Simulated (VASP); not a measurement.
# SrSnP (P4/nmm) in VASP: single point with PBEsol

Aim: the single point of SrSnP with PBEsol.

All numbers are computed with VASP 6.6.1; they aren't measurements. Logs are shortened: lines on timing, memory, paths and dates and some standing lists are left out, and cuts for length are marked.

**1. The cell of the first run**

It takes space group P4/nmm (No. 129, tetragonal). Conventional cell: a = 4.323 Å, b = 4.323 Å, c = 8.882 Å, α = 90.00°, β = 90.00°, γ = 90.00°. Within 4.0 Å of Sr (site symmetry 4mm) lie 5 P at 3.01 to 3.06 Å and 5 Sn at 3.41 to 3.94 Å. Within 3.5 Å of Sn (site symmetry 4mm) lie 1 P at 2.46 Å and 4 Sn at 3.19 Å and 1 Sr at 3.41 Å. P (site symmetry 4mm) has 1 Sn at 2.46 Å and 5 Sr at 3.01 to 3.06 Å within 3.3 Å.

**2. Single point, PBEsol**

INCAR reads:

```
SYSTEM = SrSnP
ALGO = Normal
EDIFF = 1E-6
ENCUT = 500
GGA = PS
GGA_COMPAT = .FALSE.
ISIF = 2
ISMEAR = -1
LASPH = .TRUE.
LCHARG = .FALSE.
LREAL = .FALSE.
LWAVE = .FALSE.
NBANDS = 38
NELM = 120
PREC = Accurate
SIGMA = 0.15
```

KPOINTS reads:

```
k-points
0
G
  8 8 4
  0 0 0
```

POSCAR reads:

```
SrSnP
1.0
    4.3230902389      0.0000000000      0.0000000000
    0.0000000000      4.3230902389      0.0000000000
    0.0000000000      0.0000000000      8.8817264884
Sr Sn P
2 2 2
Direct
    0.0000000000      0.5000000000      0.6676736364
    0.5000000000      0.0000000000      0.3323263636
    0.5000000000      0.0000000000      0.9483447844
    0.0000000000      0.5000000000      0.0516552156
    0.0000000000      0.5000000000      0.3288386859
    0.5000000000      0.0000000000      0.6711613141
```

Potentials or basis: VASP PAW PBE potentials, release 64 (Sr_sv, Sn_d, P).

On the command line:

```
$ cat potpaw_PBE.64/Sr_sv/POTCAR potpaw_PBE.64/Sn_d/POTCAR potpaw_PBE.64/P/POTCAR > POTCAR
$ mpirun -np 1 vasp_std > vasp.out
```

OUTCAR:

```text
SYSTEM = SrSnP
   EDIFF = 1E-6
   ENCUT = 500
   GGA = PS
   ISIF = 2
   ISMEAR = -1
   LASPH = .TRUE.
   LREAL = .FALSE.
   NELM = 120
   PREC = Accurate

 ion  position               nearest neighbor table
   1  0.000  0.500  0.668-   5 3.01   6 3.06   6 3.06   6 3.06   6 3.06   4 3.41   3 3.94   3 3.94
                             3 3.94   3 3.94   2 4.27   2 4.27   2 4.27   2 4.27
   2  0.500  0.000  0.332-   6 3.01   5 3.06   5 3.06   5 3.06   5 3.06   3 3.41   4 3.94   4 3.94
                             4 3.94   4 3.94   1 4.27   1 4.27   1 4.27   1 4.27
   3  0.500  0.000  0.948-   6 2.46   4 3.19   4 3.19   4 3.19   4 3.19   2 3.41   1 3.94   1 3.94
                             1 3.94   1 3.94
   4  0.000  0.500  0.052-   5 2.46   3 3.19   3 3.19   3 3.19   3 3.19   1 3.41   2 3.94   2 3.94
                             2 3.94   2 3.94
   5  0.000  0.500  0.329-   4 2.46   1 3.01   2 3.06   2 3.06   2 3.06   2 3.06
   6  0.500  0.000  0.671-   3 2.46   2 3.01   1 3.06   1 3.06   1 3.06   1 3.06

  LATTYP: Found a simple tetragonal cell.
 ALAT       =     4.3230902389
 C/A-ratio  =     2.0544855642

  Lattice vectors:

 A1 = (   4.3230902389,   0.0000000000,   0.0000000000)
 A2 = (   0.0000000000,   4.3230902389,   0.0000000000)
 A3 = (   0.0000000000,   0.0000000000,   8.8817264884)

Analysis of symmetry for initial positions (statically):
=====================================================================
 Subroutine PRICEL returns:
 Original cell was already a primitive cell.

 Routine SETGRP: Setting up the symmetry group for a
 simple tetragonal supercell.

 Subroutine GETGRP returns: Found 16 space group operations
 (whereof  8 operations were pure point group operations)
 out of a pool of 16 trial point group operations.

The static configuration has the point symmetry D_2d.
 The point group associated with its full space group is D_4h.

Analysis of symmetry for dynamics (positions and initial velocities):
=====================================================================
 Subroutine PRICEL returns:
 Original cell was already a primitive cell.

 Routine SETGRP: Setting up the symmetry group for a
 simple tetragonal supercell.

 Subroutine GETGRP returns: Found 16 space group operations
 (whereof  8 operations were pure point group operations)
 out of a pool of 16 trial point group operations.

The dynamic configuration has the point symmetry D_2d.
 The point group associated with its full space group is D_4h.

 Subroutine INISYM returns: Found 16 space group operations
 (whereof  8 operations are pure point group operations),
 and found     1 'primitive' translations

----------------------------------------------------------------------------------------

                                     Primitive cell

  volume of cell :     165.9916

  direct lattice vectors                    reciprocal lattice vectors
     4.323090239  0.000000000  0.000000000     0.231316013  0.000000000  0.000000000
     0.000000000  4.323090239  0.000000000     0.000000000  0.231316013  0.000000000
     0.000000000  0.000000000  8.881726488     0.000000000  0.000000000  0.112590722

  length of vectors
     4.323090239  4.323090239  8.881726488     0.231316013  0.231316013  0.112590722

  position of ions in fractional coordinates (direct lattice)
     0.000000000  0.500000000  0.667673636
     0.500000000  0.000000000  0.332326364
     0.500000000  0.000000000  0.948344784
     0.000000000  0.500000000  0.051655216
     0.000000000  0.500000000  0.328838686
     0.500000000  0.000000000  0.671161314

  ion indices of the primitive-cell ions
   primitive index   ion index
                 1           1
                 2           2
                 3           3
                 4           4
                 5           5
                 6           6

----------------------------------------------------------------------------------------

 KPOINTS: k-points

Automatic generation of k-mesh.
 Grid dimensions read from file:
 generate k-points for:    8    8    4

 Generating k-lattice:

  Cartesian coordinates                     Fractional coordinates (reciprocal lattice)
     0.028914502  0.000000000  0.000000000     0.125000000  0.000000000  0.000000000
     0.000000000  0.028914502  0.000000000     0.000000000  0.125000000  0.000000000
     0.000000000  0.000000000  0.028147681     0.000000000  0.000000000  0.250000000

  Length of vectors
     0.028914502  0.028914502  0.028147681

  Shift w.r.t. Gamma in fractional coordinates (k-lattice)
     0.000000000  0.000000000  0.000000000

 Subroutine IBZKPT returns following result:
 ===========================================

 Found     45 irreducible k-points:

 Following reciprocal coordinates:
            Coordinates               Weight
  0.000000  0.000000  0.000000      1.000000
  0.125000  0.000000  0.000000      4.000000
  0.250000  0.000000  0.000000      4.000000
  0.375000  0.000000  0.000000      4.000000
  0.500000  0.000000  0.000000      2.000000
  0.125000  0.125000  0.000000      4.000000
[... 16 lines left out ...]
  0.375000  0.125000  0.250000     16.000000
  0.500000  0.125000  0.250000      8.000000
 [... further k-points ...]
   k-points           NKPTS =     45   k-points in BZ     NKDIM =     45   number of bands    NBANDS=     38
   number of dos      NEDOS =    301   number of ions     NIONS =      6
   total plane-waves  NPLWV =  71680
   dimension x,y,z NGX =    32 NGY =   32 NGZ =   70
   dimension x,y,z NGXF=    64 NGYF=   64 NGZF=  140
   ions per type =               2   2   2
   NGX,Y,Z   is equivalent  to a cutoff of  12.31, 12.31, 13.10 a.u.
   NGXF,Y,Z  is equivalent  to a cutoff of  24.61, 24.61, 26.20 a.u.
 SYSTEM =  SrSnP
   PREC   = accura    normal or accurate (medium, high low for compatibility)
   ISTART =      0    job   : 0-new  1-cont  2-samecut
   ICHARG =      2    charge: 1-file 2-atom 10-const
   ISPIN  =      1    spin polarized calculation?
   LNONCOLLINEAR =      F non collinear calculations
   LSORBIT =      F    spin-orbit coupling
   LASPH  =      T    aspherical Exc in radial PAW
   ENCUT  =  500.0 eV  36.75 Ry    6.06 a.u.   7.88  7.88 16.19*2*pi/ulx,y,z
   NELM   =    120;   NELMIN=  2; NELMDL= -5     # of ELM steps
   EDIFF  = 0.1E-05   stopping-criterion for ELM
   LREAL  =      F    real-space projection
[... 7 lines left out ...]
   TEBEG  =    0.0;   TEEND  =   0.0 temperature during run
   PSTRESS=    0.0 pullay stress
   NELECT =      58.0000    total number of electrons
   NUPDOWN=      -1.0000    fix difference up-down
   EMIN   =  10.00;   EMAX   =-10.00  energy-range for DOS
   EFERMI =   0.00;   METHOD = LEGACY
   ISMEAR =    -1;   SIGMA  =   0.15  broadening in eV -4-tet -1-fermi 0-gaus
   EFERMI_NEDOS =   21; number of points for ismear=-14 and -15
   IALGO  =     38    algorithm
   IMIX   =      4    mixing-type and parameters
     AMIX     =   0.40;   BMIX     =  1.00
     AMIX_MAG =   1.60;   BMIX_MAG =  1.00
  volume/ion in A,a.u.               =      27.67       186.69
  Fermi-wavevector in a.u.,A,eV,Ry     =   1.153070  2.178985 18.089889  1.329569
  Thomas-Fermi vector in A             =   2.289716
   LORBIT       =      0    0 simple, 1 ext, 2 COOP (PROOUT), +10 PAW based schemes
   GGA     = PS    functional components
   LHFCALC =     F    Hartree Fock is set to
   AEXX    =    0.0000 exact exchange contribution
   IVDW    =     0    specifies the selected vdW correction
   LEPSILON=     F    determine dielectric tensor
   LRPA    =     F    only Hartree local field effects (RPA)
 non-spin polarized calculation
  energy-cutoff  :      500.00
  volume of cell :      165.99
 maximum number of plane-waves:      4238
 NGX is ok and might be reduce to    32
   NGX = 15   NGY = 15   NGZ = 33

 number of electron      58.0000010 magnetization

 Free energy of the ion-electron system (eV)
  ---------------------------------------------------
  ext. energy  EPLUGINS =         0.00000000
  ---------------------------------------------------
  free energy    TOTEN  =       -28.34624741 eV

  energy without entropy =      -28.22417749  energy(sigma->0) =      -28.28521245

 E-fermi :   4.6936     XC(G=0):  -9.5456

 val. band max:        4.6838866207   @ k =   0.1250   0.0000   0.0000
 cond. band min:       4.7206385933   @ k =   0.0000   0.0000   0.0000
 fundamental gap:      0.0367519726
 Fermi energy:         4.6936473844

 k-point     1 :       0.0000    0.0000    0.0000
  band No.  band energies     occupation
      1     -30.0362      2.00000
      2     -30.0243      2.00000
      3     -16.8337      2.00000
      4     -16.7597      2.00000
      5     -16.7018      2.00000
      6     -16.6616      2.00000
[... 30 lines left out ...]
     37       8.9182      0.00000
     38       8.9288      0.00000

 k-point     2 :       0.1250    0.0000    0.0000
  band No.  band energies     occupation
      1     -30.0350      2.00000
      2     -30.0240      2.00000
      3     -16.8275      2.00000
      4     -16.7532      2.00000
      5     -16.7051      2.00000
      6     -16.6711      2.00000
[... 30 lines left out ...]
     37       8.9403      0.00000
     38       8.9682      0.00000

 k-point     3 :       0.2500    0.0000    0.0000
  band No.  band energies     occupation
      1     -30.0319      2.00000
      2     -30.0235      2.00000
      3     -16.8091      2.00000
      4     -16.7362      2.00000
      5     -16.7117      2.00000
      6     -16.6865      2.00000
[... 30 lines left out ...]
     37       9.2033      0.00000
[... 781 lines left out ...]
 k-point    23 :       0.3750    0.1250    0.2500
  band No.  band energies     occupation
      1     -30.0273      2.00000
      2     -30.0231      2.00000
      3     -16.7755      2.00000
      4     -16.7231      2.00000
      5     -16.7120      2.00000
      6     -16.7051      2.00000
[... 30 lines left out ...]
     37       9.1678      0.00000
     38       9.4426      0.00000

 k-point    24 :       0.5000    0.1250    0.2500
  band No.  band energies     occupation
      1     -30.0244      2.00000
      2     -30.0244      2.00000
      3     -16.7449      2.00000
      4     -16.7449      2.00000
      5     -16.7067      2.00000
      6     -16.7067      2.00000
[... 30 lines left out ...]
     37       9.6266      0.00000
     38       9.6266      0.00000

 [... further k-points ...]

------------------------ aborting loop because EDIFF is reached ----------------------------------------

  FORCE on cell =-STRESS in cart. coord.  units (eV):
  Direction    XX          YY          ZZ          XY          YZ          ZX
  --------------------------------------------------------------------------------------
  -------------------------------------------------------------------------------------
  Total        0.1471056      0.1471056     -0.0226250      0.0000000      0.0000000      0.0000000
  in kB        1.4198871      1.4198871     -0.2183801      0.0000000      0.0000000      0.0000000
  external PRESSURE =       0.8737980 kB  Pullay stress =       0.0000000 kB

 VOLUME and BASIS-vectors are now :
 -----------------------------------------------------------------------------
  energy-cutoff  :      500.00
  volume of cell :      165.99
      direct lattice vectors                 reciprocal lattice vectors
     4.323090239  0.000000000  0.000000000     0.231316013  0.000000000  0.000000000
     0.000000000  4.323090239  0.000000000     0.000000000  0.231316013  0.000000000
     0.000000000  0.000000000  8.881726488     0.000000000  0.000000000  0.112590722

 POSITION                                       TOTAL-FORCE (eV/Angst)
 -----------------------------------------------------------------------------------
      0.00000      2.16155      5.93009         0.000000      0.000000      0.009890
      2.16155      0.00000      2.95163        -0.000000     -0.000000     -0.009890
      2.16155      0.00000      8.42294         0.000000     -0.000000     -0.017084
      0.00000      2.16155      0.45879        -0.000000     -0.000000      0.017084
      0.00000      2.16155      2.92066         0.000000     -0.000000     -0.025785
      2.16155      0.00000      5.96107         0.000000     -0.000000      0.025785
 -----------------------------------------------------------------------------------
    total drift:                                0.000000      0.000000      0.000000

  FREE ENERGIE OF THE ION-ELECTRON SYSTEM (eV)
  ---------------------------------------------------
  free  energy   TOTEN  =       -28.3462474149 eV

  energy  without entropy=      -28.2241774895  energy(sigma->0) =      -28.28521245
```

Run time: 4 min. Hardware: 1 thread of Intel Xeon 8481C, shared host; peak memory 0.41 GiB.

Results:

```yaml
Free_energy: -28.3462 eV
Pressure: 0.1 GPa
Largest_force: 0.026 eV/Å
Band_gap_on_the_k_mesh: zero (bands 29 and 30 overlap by 3.03 eV)
```

Forces on the atoms (eV/Å):
```
Sr   0.000  0.000  0.010
Sr   0.000  0.000 -0.010
Sn   0.000  0.000 -0.017
Sn   0.000  0.000  0.017
P    0.000  0.000 -0.026
P    0.000  0.000  0.026
```

Caveat: the PAW data sets were made with another functional, which shifts forces and pressure a little; spin-orbit coupling is left out, which moves the levels of the heavy elements.

The gap in the log of VASP goes by the Fermi energy; the results here count the filled bands.